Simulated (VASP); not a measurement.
# LaNi2As2: structure and properties in VASP

Aim: relax LaNi2As2 with PBEsol + U, compute its properties on that cell and hold them against experiment. The steps: magnetic start: ferromagnetic, magnetic start: antiferromagnetic within the cell, magnetic start: antiferromagnetic, q = (0, 0, 1/2), magnetic start: antiferromagnetic, q = (1/2, 1/2, 1/2), magnetic start: antiferromagnetic, q = (1/2, 0, 0), the orders side by side, full relaxation (PBEsol + U), second relaxation, density, ELF and potential (PBEsol + U), band structure (PBEsol + U), density of states (PBEsol + U), vibrations at Γ (PBEsol + U), volume scan with PBEsol + U, fit for PBEsol + U, electric field gradients (PBEsol + U) and bands along the symmetry lines (PBEsol + U) with a changed input. The start is a computed cell from the Materials Project.

Program: VASP 6.6.1. Level of theory: PBEsol, DFT+U (Ni d 4 eV), spin-polarised from a ferromagnetic start; plane waves and PAW (La, Ni, As), in the first sound run; inputs show where later runs differ. Results are calculated unless marked as measured.

**Measured values to reproduce.**

“Conventional type-II superconductivity in locally non-centrosymmetric LaRh2As2 single crystals” (2022, arxiv:2204.07740) quotes from earlier work for LaNi2As2, tetragonal ThCr2Si2-type (bulk crystal): lattice constant c 9.93 Å [Literature value quoted for comparison; compound has two polymorphs].

### Step 1. The structure

The structure is tetragonal, space group I4/mmm (No. 139). Conventional cell: a = 4.111 Å, b = 4.111 Å, c = 10.036 Å, α = 90.00°, β = 90.00°, γ = 90.00°. La has 10 As at 3.22 to 3.63 Å and 8 Ni at 3.24 Å nearest. Nearest to Ni lie 4 As at 2.34 Å and 4 Ni at 2.91 Å and 4 La at 3.24 Å. As has 4 Ni at 2.34 Å and 5 As at 2.77 to 3.67 Å and 5 La at 3.22 to 3.63 Å nearest. Farther neighbours are not listed.

As a file:

```cif
data_structure
_symmetry_space_group_name_H-M 'I4/mmm'
_symmetry_Int_Tables_number 139
_cell_length_a 4.1107
_cell_length_b 4.1107
_cell_length_c 10.0364
_cell_angle_alpha 90.000
_cell_angle_beta 90.000
_cell_angle_gamma 90.000
_cell_volume 169.59
loop_
_atom_site_label
_atom_site_type_symbol
_atom_site_symmetry_multiplicity
_atom_site_Wyckoff_symbol
_atom_site_fract_x
_atom_site_fract_y
_atom_site_fract_z
_atom_site_occupancy
La1 La 2 a 0.00000 0.00000 0.00000 1
Ni1 Ni 4 d 0.50000 0.00000 0.25000 1
As1 As 4 e 0.50000 0.50000 0.13816 1
```

### Step 2. Magnetic start: ferromagnetic

The properties of a magnet depend on its order, so a few collinear patterns are compared first on the cell as listed, beginning with all moments parallel. PBEsol restores the gradient expansion of exchange and is tuned for the cells of solids. A Hubbard U penalises fractional filling of the localised shell, which semilocal functionals favour.

The input, INCAR:

```
SYSTEM = LaNi2As2
PREC = Accurate
ENCUT = 400
EDIFF = 1E-06
NELM = 150
ISMEAR = 1
SIGMA = 0.2
LREAL = .FALSE.
ALGO = Normal
GGA = PS
NBANDS = 31
ISPIN = 2
MAGMOM = 0 1 1 0 0
LDAU = .TRUE.
LDAUTYPE = 2
LDAUL = -1 2 -1
LDAUU = 0 4 0
LDAUJ = 0 0 0
LDAUPRINT = 1
LASPH = .TRUE.
LMAXMIX = 6
AMIX = 0.2
BMIX = 1E-04
AMIX_MAG = 0.8
BMIX_MAG = 1E-04
LORBIT = 11
LWAVE = .FALSE.
LCHARG = .FALSE.
KPAR = 8
ISIF = 2
```

The input, POSCAR:

```
LaNi2As2
1.0
   -2.0553376152      2.0553376152      5.0182108307
    2.0553376152     -2.0553376152      5.0182108307
    2.0553376152      2.0553376152     -5.0182108307
La Ni As
1 2 2
Direct
    0.0000000000      0.0000000000      0.0000000000
    0.2500000000      0.7500000000      0.5000000000
    0.7500000000      0.2500000000      0.5000000000
    0.6381608600      0.6381608600      0.0000000000
    0.3618391400      0.3618391400      0.0000000000
```

The input, KPOINTS:

```
Automatic mesh
0
Gamma
8 8 8
0 0 0
```

PAW data sets: La, Ni and As (PBE family, release 64).

Started as:

```bash
$ mpirun -np 8 vasp_std
```

The log of the run:

```text
[banner, memory and clock lines left out]
running    8 mpi-ranks, on    1 nodes
 distrk:  each k-point on    1 cores,    8 groups
 distr:  one band on    1 cores,    1 groups

 POSCAR found type information on POSCAR LaNiAs
 POSCAR found :  3 types and       5 ions
|                                                                             |
|           W    W    AA    RRRRR   N    N  II  N    N   GGGG   !!!           |
|           W    W   A  A   R    R  NN   N  II  NN   N  G    G  !!!           |
|           W    W  A    A  R    R  N N  N  II  N N  N  G       !!!           |
|           W WW W  AAAAAA  RRRRR   N  N N  II  N  N N  G  GGG   !            |
|           WW  WW  A    A  R   R   N   NN  II  N   NN  G    G                |
|           W    W  A    A  R    R  N    N  II  N    N   GGGG   !!!           |
|                                                                             |
|     For optimal performance we recommend to set                             |
|       NCORE = 2 up to number-of-cores-per-socket                            |
|     NCORE specifies how many cores store one orbital (NPAR=cpu/NCORE).      |
|     This setting can greatly improve the performance of VASP for DFT.       |
|     The default, NCORE=1 might be grossly inefficient on modern             |
|     multi-core architectures or massively parallel machines. Do your        |
|     Unfortunately you need to use the default for GW and RPA                |
|     calculations (for HF NCORE is supported but not extensively tested      |
|     yet).                                                                   |
|                                                                             |

|                                                                             |
|               ----> ADVICE to this user running VASP <----                  |
|                                                                             |
|     You enforced a specific xc type in the INCAR file but a different       |
|     [... a line on the potential file left out ...]
|     I HOPE YOU KNOW WHAT YOU ARE DOING!                                     |
|                                                                             |

 LDA part: xc-table for (Slater+PW92), standard interpolation
 POSCAR, INCAR and KPOINTS ok, starting setup
 FFT: planning ... GRIDC
 FFT: planning ... GRID_SOFT
 FFT: planning ... GRID
 WAVECAR not read
 entering main loop
       N       E                     dE             d eps       ncg     rms          rms(c)
DAV:   1     0.279452323945E+03    0.27945E+03   -0.13418E+04  7684   0.149E+03
DAV:   2     0.935767596603E+01   -0.27009E+03   -0.24689E+03  7602   0.278E+02
DAV:   3    -0.259883369825E+02   -0.35346E+02   -0.33292E+02  8534   0.121E+02
DAV:   4    -0.285605540288E+02   -0.25722E+01   -0.25382E+01 12683   0.304E+01
DAV:   5    -0.286647003926E+02   -0.10415E+00   -0.10390E+00 10972   0.566E+00    0.155E+01
DAV:   6    -0.286649116694E+02   -0.21128E-03   -0.22934E+01 11934   0.572E+01    0.130E+01
DAV:   7    -0.275194022652E+02    0.11455E+01   -0.45498E+00 10897   0.301E+01    0.688E+00
DAV:   8    -0.277099117358E+02   -0.19051E+00   -0.34601E+00 13154   0.174E+01    0.510E+00
DAV:   9    -0.275268055797E+02    0.18311E+00   -0.10017E+00 11347   0.102E+01    0.180E+00
DAV:  10    -0.275251522518E+02    0.16533E-02   -0.10405E-01 13224   0.258E+00    0.118E+00
DAV:  11    -0.275336788371E+02   -0.85266E-02   -0.30502E-02 11326   0.151E+00    0.537E-01
DAV:  12    -0.275331998620E+02    0.47898E-03   -0.11992E-02 13691   0.116E+00    0.213E-01
DAV:  13    -0.275343269592E+02   -0.11271E-02   -0.45472E-03 13008   0.452E-01    0.133E-01
DAV:  14    -0.275343746095E+02   -0.47650E-04   -0.92643E-04 12810   0.249E-01    0.822E-02
DAV:  15    -0.275344566823E+02   -0.82073E-04   -0.22182E-04 12233   0.998E-02    0.525E-02
DAV:  16    -0.275344881236E+02   -0.31441E-04   -0.15394E-04 12884   0.109E-01    0.248E-02
DAV:  17    -0.275345040761E+02   -0.15952E-04   -0.58404E-05 12770   0.578E-02    0.138E-02
DAV:  18    -0.275345069587E+02   -0.28826E-05   -0.12515E-05 12906   0.183E-02    0.106E-02
DAV:  19    -0.275345086124E+02   -0.16537E-05   -0.62621E-06 10632   0.165E-02    0.439E-03
DAV:  20    -0.275345083873E+02    0.22504E-06   -0.13451E-06  5235   0.129E-02
   1 F= -.27534508E+02 E0= -.27535385E+02  d E =0.263032E-02  mag=     0.0001
```

It took 87 s on 8 MPI ranks of Intel Xeon Platinum 8259CL at 2.50GHz (Skylake/Cascade Lake), shared host; peak memory 3.4 GiB.

The logs omit lines about the potential files and the build; timing stands in the text.

From OUTCAR (step 2):

```text
ion  position               nearest neighbor table
   1  0.000  0.000  0.000-   4 3.22   4 3.22   4 3.22   5 3.22   4 3.22   5 3.22   5 3.22   5 3.22
                             2 3.24   3 3.24   3 3.24   2 3.24   3 3.24   2 3.24   2 3.24   3 3.24
   2  0.250  0.750  0.500-   5 2.34   4 2.34   5 2.34   4 2.34   3 2.91   3 2.91   3 2.91   3 2.91
                             1 3.24   1 3.24   1 3.24   1 3.24
   3  0.750  0.250  0.500-   5 2.34   4 2.34   5 2.34   4 2.34   2 2.91   2 2.91   2 2.91   2 2.91
                             1 3.24   1 3.24   1 3.24   1 3.24
   4  0.638  0.638  0.000-   2 2.34   3 2.34   2 2.34   3 2.34   5 2.77   1 3.22   1 3.22   1 3.22
                             1 3.22
   5  0.362  0.362  0.000-   2 2.34   3 2.34   2 2.34   3 2.34   4 2.77   1 3.22   1 3.22   1 3.22
                             1 3.22

  LATTYP: Found a body centered tetragonal cell.
 ALAT       =     4.1106752304
 C/A-ratio  =     2.4415506210

 Subroutine GETGRP returns: Found 16 space group operations
 (whereof 16 operations were pure point group operations)

The static configuration has the point symmetry D_4h.

 Found     59 irreducible k-points:

   k-points           NKPTS =     59   k-points in BZ     NKDIM =     59   number of bands    NBANDS=     31

   dimension x,y,z NGX =    40 NGY =   40 NGZ =   40
   dimension x,y,z NGXF=    80 NGYF=   80 NGZF=   80

   ENCUT  =  400.0 eV  29.40 Ry    5.42 a.u.   9.46  9.46  9.46*2*pi/ulx,y,z

   NELECT =      41.0000    total number of electrons

 k-points in reciprocal lattice and weights: Automatic mesh
   0.00000000  0.00000000  0.00000000       0.002
   0.12500000  0.00000000  0.00000000       0.016
   0.25000000  0.00000000  0.00000000       0.016
   0.37500000  0.00000000 -0.00000000       0.016
   0.50000000  0.00000000  0.00000000       0.008
   0.12500000  0.12500000  0.00000000       0.016
   0.25000000  0.12500000 -0.00000000       0.031
   0.37500000  0.12500000 -0.00000000       0.031
   0.50000000  0.12500000  0.00000000       0.031
[...]
-0.37500000 -0.37500000  0.37500000       0.004
   0.50000000  0.50000000  0.50000000       0.002

atom =   2  type =  2  l = 2

 onsite density matrix

spin component  1

  0.9224  0.0000 -0.0000  0.0000  0.0000
  0.0000  0.8632 -0.0000  0.0000  0.0000
 -0.0000 -0.0000  0.8763 -0.0000  0.0000
  0.0000  0.0000 -0.0000  0.8632 -0.0000
  0.0000  0.0000  0.0000 -0.0000  0.8420

spin component  2

  0.9224  0.0000 -0.0000  0.0000  0.0000
  0.0000  0.8633 -0.0000  0.0000  0.0000
 -0.0000 -0.0000  0.8764 -0.0000  0.0000
  0.0000  0.0000 -0.0000  0.8633 -0.0000
  0.0000  0.0000  0.0000 -0.0000  0.8421

 occupancies and eigenvectors

  o =  0.8420  v =  0.0000  0.0000 -0.0000 -0.0000 -1.0000  0.0000  0.0000  0.0000  0.0000  0.0000      0.0000  0.0000  0.0000  0.0000  0.0000  0.0000  0.0000  0.0000  0.0000  0.0000
  o =  0.8421  v =  0.0000  0.0000  0.0000  0.0000  0.0000  0.0000 -0.0000 -0.0000  0.0000  1.0000      0.0000  0.0000  0.0000  0.0000  0.0000  0.0000  0.0000  0.0000  0.0000  0.0000
  o =  0.8632  v =  0.0000 -0.8864  0.0000 -0.4629 -0.0000  0.0000  0.0000  0.0000  0.0000  0.0000      0.0000  0.0000  0.0000  0.0000  0.0000  0.0000  0.0000  0.0000  0.0000  0.0000
  o =  0.8632  v =  0.0000 -0.4629 -0.0000  0.8864 -0.0000  0.0000  0.0000  0.0000  0.0000  0.0000      0.0000  0.0000  0.0000  0.0000  0.0000  0.0000  0.0000  0.0000  0.0000  0.0000
  o =  0.8633  v =  0.0000  0.0000  0.0000  0.0000  0.0000  0.0000 -0.4530 -0.0000 -0.8915  0.0000      0.0000  0.0000  0.0000  0.0000  0.0000  0.0000  0.0000  0.0000  0.0000  0.0000
  o =  0.8633  v =  0.0000  0.0000  0.0000  0.0000  0.0000  0.0000 -0.8915 -0.0000  0.4530 -0.0000      0.0000  0.0000  0.0000  0.0000  0.0000  0.0000  0.0000  0.0000  0.0000  0.0000
  o =  0.8763  v =  0.0000 -0.0000  1.0000  0.0000 -0.0000  0.0000  0.0000  0.0000  0.0000  0.0000      0.0000  0.0000  0.0000  0.0000  0.0000  0.0000  0.0000  0.0000  0.0000  0.0000
  o =  0.8764  v =  0.0000  0.0000  0.0000  0.0000  0.0000  0.0000  0.0000 -1.0000  0.0000 -0.0000      0.0000  0.0000  0.0000  0.0000  0.0000  0.0000  0.0000  0.0000  0.0000  0.0000
  o =  0.9224  v =  1.0000  0.0000  0.0000  0.0000  0.0000  0.0000  0.0000  0.0000  0.0000  0.0000      0.0000  0.0000  0.0000  0.0000  0.0000  0.0000  0.0000  0.0000  0.0000  0.0000
  o =  0.9224  v =  0.0000  0.0000  0.0000  0.0000  0.0000  1.0000  0.0000  0.0000  0.0000  0.0000      0.0000  0.0000  0.0000  0.0000  0.0000  0.0000  0.0000  0.0000  0.0000  0.0000

atom =   3  type =  2  l = 2

 onsite density matrix

spin component  1

  0.9224  0.0000 -0.0000  0.0000 -0.0000
  0.0000  0.8632 -0.0000  0.0000  0.0000
 -0.0000 -0.0000  0.8763 -0.0000 -0.0000
  0.0000  0.0000 -0.0000  0.8632 -0.0000
 -0.0000  0.0000 -0.0000 -0.0000  0.8420

spin component  2

  0.9224  0.0000 -0.0000  0.0000 -0.0000
  0.0000  0.8633 -0.0000  0.0000  0.0000
 -0.0000 -0.0000  0.8764 -0.0000 -0.0000
  0.0000  0.0000 -0.0000  0.8633 -0.0000
 -0.0000  0.0000 -0.0000 -0.0000  0.8421

 occupancies and eigenvectors

  o =  0.8420  v =  0.0000  0.0000 -0.0000 -0.0000 -1.0000  0.0000  0.0000  0.0000  0.0000  0.0000      0.0000  0.0000  0.0000  0.0000  0.0000  0.0000  0.0000  0.0000  0.0000  0.0000
  o =  0.8421  v =  0.0000  0.0000  0.0000  0.0000  0.0000  0.0000 -0.0000  0.0000  0.0000 -1.0000      0.0000  0.0000  0.0000  0.0000  0.0000  0.0000  0.0000  0.0000  0.0000  0.0000
  o =  0.8632  v =  0.0000  0.5213 -0.0000 -0.8534  0.0000  0.0000  0.0000  0.0000  0.0000  0.0000      0.0000  0.0000  0.0000  0.0000  0.0000  0.0000  0.0000  0.0000  0.0000  0.0000
  o =  0.8632  v =  0.0000 -0.8534  0.0000 -0.5213 -0.0000  0.0000  0.0000  0.0000  0.0000  0.0000      0.0000  0.0000  0.0000  0.0000  0.0000  0.0000  0.0000  0.0000  0.0000  0.0000
  o =  0.8633  v =  0.0000  0.0000  0.0000  0.0000  0.0000  0.0000 -0.8161 -0.0000 -0.5780  0.0000      0.0000  0.0000  0.0000  0.0000  0.0000  0.0000  0.0000  0.0000  0.0000  0.0000
  o =  0.8633  v =  0.0000  0.0000  0.0000  0.0000  0.0000  0.0000  0.5780  0.0000 -0.8161 -0.0000      0.0000  0.0000  0.0000  0.0000  0.0000  0.0000  0.0000  0.0000  0.0000  0.0000
  o =  0.8763  v =  0.0000 -0.0000 -1.0000  0.0000  0.0000  0.0000  0.0000  0.0000  0.0000  0.0000      0.0000  0.0000  0.0000  0.0000  0.0000  0.0000  0.0000  0.0000  0.0000  0.0000
  o =  0.8764  v =  0.0000  0.0000  0.0000  0.0000  0.0000  0.0000  0.0000 -1.0000 -0.0000 -0.0000      0.0000  0.0000  0.0000  0.0000  0.0000  0.0000  0.0000  0.0000  0.0000  0.0000
  o =  0.9224  v =  1.0000  0.0000  0.0000  0.0000  0.0000  0.0000  0.0000  0.0000  0.0000  0.0000      0.0000  0.0000  0.0000  0.0000  0.0000  0.0000  0.0000  0.0000  0.0000  0.0000
  o =  0.9224  v =  0.0000  0.0000  0.0000  0.0000  0.0000  1.0000  0.0000  0.0000  0.0000  0.0000      0.0000  0.0000  0.0000  0.0000  0.0000  0.0000  0.0000  0.0000  0.0000  0.0000

 average (electrostatic) potential at core
       1 -94.9714       2 -81.1347       3 -81.1347       4 -45.8815       5 -45.8815

 E-fermi :   8.7638

 spin component 1
 k-point     1 :       0.0000    0.0000    0.0000
  band No.  band energies     occupation
    ...
     16       6.9919      1.00000
     17       6.9919      1.00000
     18       7.0376      1.00000
     19       7.3494      1.00000
     20       7.9998      1.00000
     21       9.3533     -0.00013
     22       9.3533     -0.00013
     23      10.4999     -0.00000
     24      11.1597     -0.00000
     25      11.2349     -0.00000
    ...

 k-point     2 :       0.1250    0.0000    0.0000
  band No.  band energies     occupation
    ...
     16       6.8772      1.00000
     17       6.9557      1.00000
     18       6.9631      1.00000
     19       7.5393      1.00000
     20       7.9603      1.00000
     21       9.1214     -0.01490
     22       9.4008     -0.00003
     23      10.7024     -0.00000
     24      11.1579     -0.00000
     25      11.2389     -0.00000
    ...

 k-point     3 :       0.2500    0.0000    0.0000
  band No.  band energies     occupation
    ...
     16       6.7516      1.00000
     17       6.7612      1.00000
     18       6.9699      1.00000
     19       7.8963      1.00000
     20       7.9285      1.00000
     21       8.8275      0.24488
     22       9.8759     -0.00000
     23      10.6927     -0.00000
     24      11.1502     -0.00000
     25      11.1655     -0.00000
    ...

 k-point     4 :       0.3750    0.0000   -0.0000
  band No.  band energies     occupation
    ...
     16       6.5348      1.00000
     17       6.6690      1.00000
     18       6.9938      1.00000
     19       8.0256      1.00000
     20       8.2532      1.00091
     21       9.0426     -0.03199
     22      10.0374     -0.00000
     23      10.5696     -0.00000
     24      10.9333     -0.00000
     25      11.1364     -0.00000
    ...

 k-point     5 :       0.5000    0.0000    0.0000
  band No.  band energies     occupation
    ...
     15       6.3696      1.00000
     16       6.4636      1.00000
     17       6.6446      1.00000
     18       6.9861      1.00000
     19       7.9980      1.00000
     20       8.9770     -0.03069
     21       9.1284     -0.01356
     22       9.3620     -0.00010
     23      10.6376     -0.00000
     24      10.8500     -0.00000
    ...

 k-point     6 :       0.1250    0.1250    0.0000
  band No.  band energies     occupation
    ...
     17       6.9095      1.00000
     18       7.0740      1.00000
     19       7.5535      1.00000
     20       8.0844      1.00001
     21       8.7282      0.64794
     22       9.9090     -0.00000
     23      10.8769     -0.00000
     24      11.0834     -0.00000
     25      11.2252     -0.00000
     26      11.2576     -0.00000
    ...

  Total       -1.9946785     -1.9946785     -2.6168887      0.0000000      0.0000000      0.0000000
  in kB      -37.6884473    -37.6884473    -49.4447977      0.0000000      0.0000000      0.0000000
  external PRESSURE =     -41.6072308 kB  Pullay stress =       0.0000000 kB

  energy-cutoff  :      400.00
  volume of cell :       84.80
      direct lattice vectors                 reciprocal lattice vectors
    -2.055337615  2.055337615  5.018210831     0.000000000  0.243269036  0.099637105
     2.055337615 -2.055337615  5.018210831     0.243269036  0.000000000  0.099637105
     2.055337615  2.055337615 -5.018210831     0.243269036  0.243269036  0.000000000

 POSITION                                       TOTAL-FORCE (eV/Angst)
 -----------------------------------------------------------------------------------
      0.00000      0.00000      0.00000        -0.000000     -0.000000      0.000000
      2.05534      0.00000      2.50911        -0.000000     -0.000000     -0.000000
      0.00000      2.05534      2.50911        -0.000000     -0.000000      0.000000
      0.00000      0.00000      6.40485         0.000000      0.000000     -0.005930
      0.00000      0.00000      3.63157         0.000000      0.000000      0.005930
 -----------------------------------------------------------------------------------
    total drift:                                0.000000     -0.000000     -0.000000

  FREE ENERGIE OF THE ION-ELECTRON SYSTEM (eV)
  ---------------------------------------------------
  free  energy   TOTEN  =       -27.5345083873 eV

  energy  without entropy=      -27.5371387110  energy(sigma->0) =      -27.53538516

 total charge
# of ion       s       p       d       f       tot
--------------------------------------------------
    1        2.023   5.633   0.748   0.144   8.549
    2        0.430   0.480   8.700   0.000   9.609
    3        0.430   0.480   8.700   0.000   9.609
    4        1.207   1.519   0.082   0.000   2.807
    5        1.207   1.519   0.082   0.000   2.807
--------------------------------------------------
tot          5.296   9.630  18.312   0.144  33.382

 magnetization (x)
# of ion       s       p       d       f       tot
--------------------------------------------------
    1        0.000   0.000   0.000   0.000   0.000
    2       -0.000  -0.000  -0.000   0.000  -0.000
    3       -0.000  -0.000  -0.000   0.000  -0.000
    4       -0.000   0.000   0.000   0.000   0.000
    5       -0.000   0.000   0.000   0.000   0.000
--------------------------------------------------
tot         -0.000   0.000  -0.000   0.000  -0.000

[... 6 further parts left out ...]
```

A U on the itinerant d states of such a compound is hard to justify; it moves the bands at the Fermi level. The PAW data sets were made with PBE, which is usual practice but a small mismatch for other functionals. At this level the cell is under a tension of 4.2 GPa, so at these settings it is away from equilibrium.

Numbers from this step:

```
SCF cycles                             : 20
electrons                              : 41
bands                                  : 31
irreducible k-points                   : 59
symmetry operations                    : 16
free energy (TOTEN)                    : -27.53 eV
energy at zero smearing                : -27.54 eV
Fermi energy                           : 8.764 eV
pressure                               : -4.161 GPa
metallic, judged on the points sampled : yes
```

The spin moment in the PAW sphere vanishes on all atoms.

The moments fall under 0.1 μB, and the mesh shows no gap.

(Part 1 of 15 ends here.)

[Lines on the potential files, build, host, timing and source positions are cut from VASP's logs without a mark.]

[Logs are printed without paths, hosts, clocks, repeated set-up lines and the standing remarks that a program may print on its own settings, such as how far it seeks lower states.]

[Hosts, paths, dates, database ids (printed as entryN), source tags and the programs' standing remarks are cut or masked in the printed files.]

[A measured line is paired with the nearest computed mode of its activity, which favours agreement.]

[In band tables of VASP the shares of atoms and orbitals are scaled to a sum of 1 inside the atoms' spheres.]
